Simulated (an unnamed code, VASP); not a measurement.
# TaSe2 in two plane-wave programs

Wanted: the spread between two codes on one cell, functional and k mesh. The structure shown comes from an earlier run, which isn't shown and may have moved the atoms alone.

Program: the unnamed code. Level of theory: plane waves, with VASP 6.6.1 beside it; LDA. Results are calculated unless marked as measured.

**1. Starting point**

It takes space group P6_3/mmc (No. 194, hexagonal). The conventional cell has a = 3.398 Å, b = 3.398 Å, c = 12.179 Å, α = 90.00°, β = 90.00°, γ = 120.00°. Ta has 6 Se at 2.57 Å nearest. Se has 3 Ta at 2.57 Å nearest. Farther neighbours and most contacts between anions are not listed.

**2. The unnamed code: elastic constants, LDA**

The unnamed code runs on its default PAW (the set named soft_2) files.

Elastic constants are differences of stresses under small strains, so they test the stress and the mesh.

input.yaml

```yaml
crystal:
  lattice:
    - [3.3982876326, 0.0, 0.0]
    - [-1.6991438163, 2.9430034192, 0.0]
    - [0.0, 0.0, 12.1785117751]
  atoms:
    - { symbol: Ta, position: [0.0, 0.0, 0.25] }
    - { symbol: Ta, position: [0.0, 0.0, 0.75] }
    - { symbol: Se, position: [0.3333333333, 0.6666666667, 0.1141691589] }
    - { symbol: Se, position: [0.6666666667, 0.3333333333, 0.6141691589] }
    - { symbol: Se, position: [0.3333333333, 0.6666666667, 0.3858308411] }
    - { symbol: Se, position: [0.6666666667, 0.3333333333, 0.8858308411] }
kpoints:
  mp_grid: { grid: [9, 9, 2] }
hamiltonian:
  xc: lda
scf:
  occupations: { method: gaussian, width: 0.05 }
output:
  forces: true
  stress: true
  eigenvalues: true
elastic:
  mode: relaxed_ion
  stencil: two_point
  amplitude: 0.002
```

The run is started by

```
$ dft run input.yaml --threads 8 --pin off --max-ram 16384MiB --backend cpu --events-out ev --progress --plain --runs-dir out
```

Numbers of over 12 decimals in the logs are rounded to 6 here.

The log of the run:

```text
Engine: dft, aarch64-unknown-linux-gnu
Pseudopotentials: kind: paw
Pseudopotential: Ta, paw, valence charge 13, recommended cutoff 420 eV (normal), Ta.paw
Pseudopotential: Se, paw, valence charge 16, recommended cutoff 420 eV (normal), Se.paw
Functional definition: SPW92
  exchange = slater_x
  correlation = pw_c
Crystal: 6 atoms, lattice volume = 121.799 Å³
Basis set: ecut = 420 eV, 2393 PW (Γ)
Bands: 54, of which v1, the nominal top of the filled ones, is band 45 counted from 1 (44 counted from 0)
Symmetry: 24 space group operations
Space group: P63/mmc (ITA 194), of the structure as read, at distance tolerance 5.0e-5 Å
k-points: 24 of 162
Non-local potential: Ta, projectors of the file, l = 0: 3, l = 1: 2, l = 2: 2, l = 3: 1
Non-local potential: Se, projectors of the file, l = 0: 2, l = 1: 2, l = 2: 3, l = 3: 1
PAW form: soft (Blöchl's): semilocal exchange-correlation on the pseudo side does not see the compensation charge
PAW frozen core: Ta, regenerated for the run's functional, and the local potential with it (the file was generated under x = pbe(κ = 0.804, μ = 0.219515), c = pbe(β = 0.066725))
PAW frozen core: Se, regenerated for the run's functional, and the local potential with it (the file was generated under x = pbe(κ = 0.804, μ = 0.219515), c = pbe(β = 0.066725))
PAW one-centre angular grid: Ta, 590 points (default); XC on 64 Gauss nodes
PAW one-centre angular grid: Se, 590 points (default); XC on 64 Gauss nodes
Initial density: superposition of atomic densities (neutral atoms: chi_scale 0, normalization atom), corrected by the library's trained network
Initial wavefunctions: pseudopotential atomic-orbital guess
Functional: x = slater, c = lda
SCF iter   1: F=—  HF=-40903.326486 eV  |F-HF|=—  |Δ(HF+E_count)|=         —  Δρ=5.73e-3  dr2=1.97e-2  ethr=1.77e-3  ⟨swp⟩=5.6  Hψ=4745  notcnv=0  defer=27
preconditioner: auto → LDOS  [metal: Δε(μ)=0.054 eV  Ē_g=8.557 eV  σ=0.050 eV  W_gap=0.47  n_scr=40 (ndim 8)  ℏωp=19.6 eV  f_vac=0.017  D(μ)=3.65/eV (n_scr^D=26)  β→1.0]
SCF iter   2: F=—  HF=-40903.326636 eV  |F-HF|=—  |Δ(HF+E_count)|=   1.50e-4  Δρ=9.07e-4  dr2=4.13e-4  ethr=2.19e-5  ⟨swp⟩=2.2  Hψ=2634  notcnv=0  defer=61
SCF iter   3: F=—  HF=-40903.326600 eV  |F-HF|=—  |Δ(HF+E_count)|=   3.60e-5  Δρ=4.16e-4  dr2=4.57e-4  ethr=4.59e-7  ⟨swp⟩=2.0  Hψ=2308  notcnv=0  defer=61
SCF iter   4: F=—  HF=-40903.326406 eV  |F-HF|=—  |Δ(HF+E_count)|=   1.94e-4  Δρ=1.45e-4  dr2=2.38e-5  ethr=4.59e-7  ⟨swp⟩=2.0  Hψ=2258  notcnv=0  defer=61
SCF iter   5: F=—  HF=-40903.326392 eV  |F-HF|=—  |Δ(HF+E_count)|=   1.39e-5  Δρ=3.36e-5  dr2=1.18e-6  ethr=2.65e-8  ⟨swp⟩=2.0  Hψ=2259  notcnv=0  defer=61
SCF iter   6: F=—  HF=-40903.326392 eV  |F-HF|=—  |Δ(HF+E_count)|=   5.13e-7  Δρ=7.46e-6  dr2=1.02e-7  ethr=1.31e-9  ⟨swp⟩=2.0  Hψ=2259  notcnv=0  defer=61
SCF iter   7: F=—  HF=-40903.326392 eV  |F-HF|=—  |Δ(HF+E_count)|=   1.46e-8  Δρ=2.48e-6  dr2=1.09e-8  ethr=1.13e-10  ⟨swp⟩=2.0  Hψ=1778  notcnv=0  defer=61
SCF iter   8: F=—  HF=-40903.326392 eV  |F-HF|=—  |Δ(HF+E_count)|=   2.92e-9  Δρ=5.48e-7  dr2=7.21e-10  ethr=1.21e-11  ⟨swp⟩=2.5  Hψ=1878  notcnv=0  defer=61
SCF iter   9: F=—  HF=-40903.326392 eV  |F-HF|=—  |Δ(HF+E_count)|=  9.46e-11  Δρ=1.59e-7  dr2=3.06e-11  ethr=8.01e-13 (applied; sched 1.00e-12)  ⟨swp⟩=2.5  Hψ=2168  notcnv=0  defer=64
SCF iter  10: F=—  HF=-40903.326392 eV  |F-HF|=—  |Δ(HF+E_count)|=  1.46e-11  Δρ=3.13e-8  dr2=6.03e-13  ethr=3.40e-14 (applied; sched 1.00e-12)  ⟨swp⟩=2.5  Hψ=2264  notcnv=0  defer=66
SCF iter  11: F=-40903.326392 eV  HF=-40903.326392 eV  |F-HF|=7.28e-12  |Δ(HF+E_count)|=    0.00e0  Δρ=3.40e-9  dr2=1.09e-14  ethr=1.00e-12  ⟨swp⟩=8.6  Hψ=5186  notcnv=0
SCF 1 converged in 11 iterations: F = -40903.326392 eV  dr2 = 1.09e-14
  greatest PAW one-centre occupation: 1.000 electrons in one spin orbital (limit 2), on the Ta atom at site 1 (counted from 0), in its partial waves of l = 0
relax step   1: F+E_penalty+E_count = -40903.32639225 eV  Δ(F+E_penalty+E_count) = +0.000e0 eV  max|allowed force component| = 2.406e-4 eV/Å  Δτ_max = 0.0000 Å  (11 SCF iters, accepted)
[...]
relax step   6: F+E_penalty+E_count = -40903.32636767 eV  Δ(F+E_penalty+E_count) = -2.601e-8 eV  max|allowed force component| = 9.974e-5 eV/Å  Δτ_max = 0.0001 Å  (7 SCF iters, accepted)
[...]
relax step   7: F+E_penalty+E_count = -40903.32636767 eV  Δ(F+E_penalty+E_count) = -1.186e-9 eV  max|allowed force component| = 1.745e-6 eV/Å  Δτ_max = 0.0000 Å  (5 SCF iters, accepted)
iter 1 solved again at ethr=1.00e-12 eV; its pass at ethr=3.10e-3 eV (dr2=7.63e-14 eV) is discarded
SCF iter   1: F=—  HF=-40903.326368 eV  |F-HF|=—  |Δ(HF+E_count)|=         —  Δρ=7.44e-9  dr2=8.04e-14  ethr=1.00e-12  ⟨swp⟩=1.4  Hψ=7747  notcnv=0
SCF iter   2: F=-40903.326368 eV  HF=-40903.326368 eV  |F-HF|=0.00e0  |Δ(HF+E_count)|=    0.00e0  Δρ=3.90e-9  dr2=2.57e-14  ethr=1.00e-12  ⟨swp⟩=5.0  Hψ=9921  notcnv=0
SCF 38 converged in 2 iterations: F = -40903.326368 eV  dr2 = 2.57e-14
SCF converged after 9 iterations
Free energy (F): -40903.326392 eV
Harris-Foulkes:  -40903.326392 eV  (|F-HF|=1.46e-11)
Internal energy: -40903.321956 eV  (E = F + TS)
E sigma→0 (E₀):  -40903.324174 eV
Entropy (-TS):   -0.004436 eV (-0.739 meV/atom)
Fermi energy:    12.200385 eV
--- Per-component energies (eV) ---
  E_band       = -1662.641489
  E_kinetic    = 1216.618003
  E_local      = -10482.773126  (includes V_loc(G=0)·N_el)
  E_nonlocal   = -2315.801430
  E_hartree    = 5054.815329
  E_xc         = -852.363179
  E_vxc        = -807.708154  (∫ρ·V_xc dr)
  E_paw        = -23605.892212  (= ΣΔE_a)
  E_vpaw       = 617.394687  (= ΣTr[D̂ρ^β])
  E_aug_tail   = -0.002116  (compensation charges beyond the density's cutoff)
  E_ewald      = -9927.310479
  E_core_change = 9.387255  (= ΣΔE_core)
  E_smearing   = -0.004436  (= −TS)
  E_closure    = 0.000000  (closes the sum)
  Σ components = -40903.326392   (vs F -40903.326392, Δ=0.00e0)
--- Forces (eV/Å), atoms counted from 1 ---
  atom   1  Ta     0.00000000    -0.00000000     0.00000000
  atom   2  Ta     0.00000000     0.00000000     0.00000000
  atom   3  Se     0.00000000    -0.00000000    -0.00000001
  atom   4  Se     0.00000000     0.00000000    -0.00000001
  atom   5  Se     0.00000000    -0.00000000     0.00000001
  atom   6  Se     0.00000000     0.00000000     0.00000001
  max |Σ_I F_I| component: 9.25e-18 eV/Å
--- Stress (GPa, compression-positive) ---
       -0.006289       0.000000       0.000000
       -0.000000      -0.006289       0.000000
        0.000000       0.000000      -0.010142
  P = ⅓ Tr σ = -0.0076 GPa (-0.076 kbar)
--- Band table (eV; the first three rows and the last of 24) ---
  k-point 0: bands = [... 41 lower, 11.3149, 11.3149, 12.3750, 12.4933, 13.6303, 15.2650, 15.2650, 15.4544, ... 5 higher]
  k-point 1: bands = [... 41 lower, 11.2795, 11.2795, 11.2795, 13.4133, 13.4133, 15.3302, 15.3302, 15.3302, ... 5 higher]
  k-point 2: bands = [... 41 lower, 11.0589, 11.0768, 12.3491, 12.3500, 13.1639, 14.9995, 15.2179, 15.2592, ... 5 higher]
  k-point 23: bands = [... 41 lower, 9.2967, 10.3077, 10.3077, 12.9229, 12.9229, 14.4119, 14.4119, 15.5346, ... 5 higher]
--- Elastic constants: 3 strain directions × 2 members + reference (group order 24) ---
  dense FFT box of the reference and of every strained cell: 24×24×90
  strains applied: 11, 33, 23; error gains: componentwise 1.00 (the most a stress slope's error grows in a printed constant), spectral 1.41 (1 for all six strains in a standard setting)
  reference relaxed by the batch: 3 steps; max|allowed force component| 2.41e-4 eV/Å at the deck's positions, 8.97e-8 at the last accepted step, 7.12e-9 by the solve of record
  largest displacement 1.5e-5 Å; the constants are those of the deck's cell at these positions:
  atoms:
    - { symbol: Ta, position: [0, 0, 0.25] }
    - { symbol: Ta, position: [0, 0, 0.75] }
    - { symbol: Se, position: [0.333333, 0.666667, 0.114168] }
    - { symbol: Se, position: [0.666667, 0.333333, 0.614168] }
    - { symbol: Se, position: [0.333333, 0.666667, 0.385832] }
    - { symbol: Se, position: [0.666667, 0.333333, 0.885832] }
  C = ∂σ_k/∂η_j (tension-positive GPa; Voigt order 11 22 33 23 13 12):
       168.796     51.726     13.433      0.000      0.000      0.000
        51.726    168.796     13.433      0.000      0.000     -0.000
        13.434     13.434     67.834      0.000      0.000      0.000
         0.000      0.000      0.000     21.234     -0.000      0.000
         0.000      0.000      0.000      0.000     21.234      0.000
         0.000      0.000      0.000      0.000      0.000     58.535
  reference stress σ⁰ (GPa):      0.006      0.006      0.010     -0.000     -0.000      0.000
  C* (energy form; C + prestress term) asymmetry max|C*_kj − C*_jk| = 4.412e-3 GPa — a small one proves nothing (zero by symmetry where the batch's group is 432, −43m or m−3m); a large one is finite-difference/SCF noise where every solve meets its electron count
  moduli (Voigt/Reuss/Hill, GPa): K = 62.51/48.26/55.39   G = 41.99/32.46/37.22   E = 91.23   ν = 0.225
  mechanically stable: yes (min eigenvalue of sym C = 21.23 GPa)
  strain η (Voigt 11):  stress-route row diagonal C_11 = 168.80 GPa, energy-path curvature d²(F+E_count+ΔE)/dδ²/Ω₀ = 168.53 GPa
         δ    σ_11 (GPa)             F (eV)   n_scf  n_hpsi   n_pw
    -2.000e-3      -0.3330      -40903.3261407       2   18705   2404   relax 5 steps, max|allowed force component| 3.90e-5 eV/Å
     2.000e-3       0.3422      -40903.3261280       2   18693   2408   relax 5 steps, max|allowed force component| 7.21e-7 eV/Å
  strain η (Voigt 33):  stress-route row diagonal C_33 = 67.83 GPa, energy-path curvature d²(F+E_count+ΔE)/dδ²/Ω₀ = 67.08 GPa
         δ    σ_33 (GPa)             F (eV)   n_scf  n_hpsi   n_pw
    -2.000e-3      -0.1277      -40903.3263076       2    9037   2406   relax 3 steps, max|allowed force component| 7.43e-7 eV/Å
     2.000e-3       0.1436      -40903.3262736       2    8972   2410   relax 3 steps, max|allowed force component| 1.17e-6 eV/Å
  strain η (Voigt 23):  stress-route row diagonal C_44 = 21.23 GPa, energy-path curvature d²(F+E_count+ΔE)/dδ²/Ω₀ = 20.89 GPa
         δ    σ_23 (GPa)             F (eV)   n_scf  n_hpsi   n_pw
    -2.000e-3      -0.0425      -40903.3263677       2   18719   2406   relax 5 steps, max|allowed force component| 1.03e-5 eV/Å
     2.000e-3       0.0425      -40903.3263677       2   18714   2406   relax 7 steps, max|allowed force component| 1.74e-6 eV/Å
```

Run time: 79 s. Hardware: 8 threads of Arm Neoverse V1, shared host; peak memory 0.81 GiB.

(Part 1 of 2 ends here.)

[Lines on the potential files, build, host, timing and source positions are cut from VASP's logs without a mark.]

[Logs are printed without paths, hosts, clocks, repeated set-up lines and the standing remarks that a program may print on its own settings, such as how far it seeks lower states.]

[Hosts, paths, dates, database ids (printed as entryN), source tags and the programs' standing remarks are cut or masked in the printed files.]

[VASP runs that did not converge can be left out without a line of their own.]
